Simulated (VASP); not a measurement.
# TaRu: single point with PBEsol

TaRu:

```
Ta Ru
1.0
     3.18700    0.00000    0.00000
     0.00000    3.18700    0.00000
     0.00000    0.00000    3.18700
Ta Ru
1 1
Direct
  0.50000 0.50000 0.50000
  0.00000 0.00000 0.00000
```

```json
{"Program": "VASP 6.6.1", "Task": "single point", "Functional": "PBEsol", "Potentials or basis": "VASP PAW PBE potentials, release 64 (Ta_pv, Ru_pv)", "Cutoff": "500 eV", "k mesh": "9 × 9 × 9", "Occupations": "fermi-dirac, width 0.1 eV", "Spin": "no spin polarisation", "Dipole correction": "no", "Further INCAR settings": "ALGO = Normal; EDIFF = 1e-06; NBANDS = 20"}
```

The pressure is -10.6 GPa and the band gap on the k mesh is zero (an odd number of electrons rules out a gap without spin polarisation).

Levels at points of the mesh, in eV from the Fermi level:
```csv
k point,band 8,band 9,band 10,band 11,band 12,band 13,band 14,band 15,band 16,band 17
"(0.00, 0.00, 0.00)",-5.81,-5.81,-2.33,-2.33,-2.33,0.99,0.99,4.00,4.00,4.00
```

It took 24 s on 1 thread of Intel Xeon 8259CL, on a shared host, peak memory 0.15 GiB.

Caveat: the PAW data sets were made with another functional, which shifts forces and pressure a little; spin-orbit coupling is left out, which moves the levels of the heavy elements.
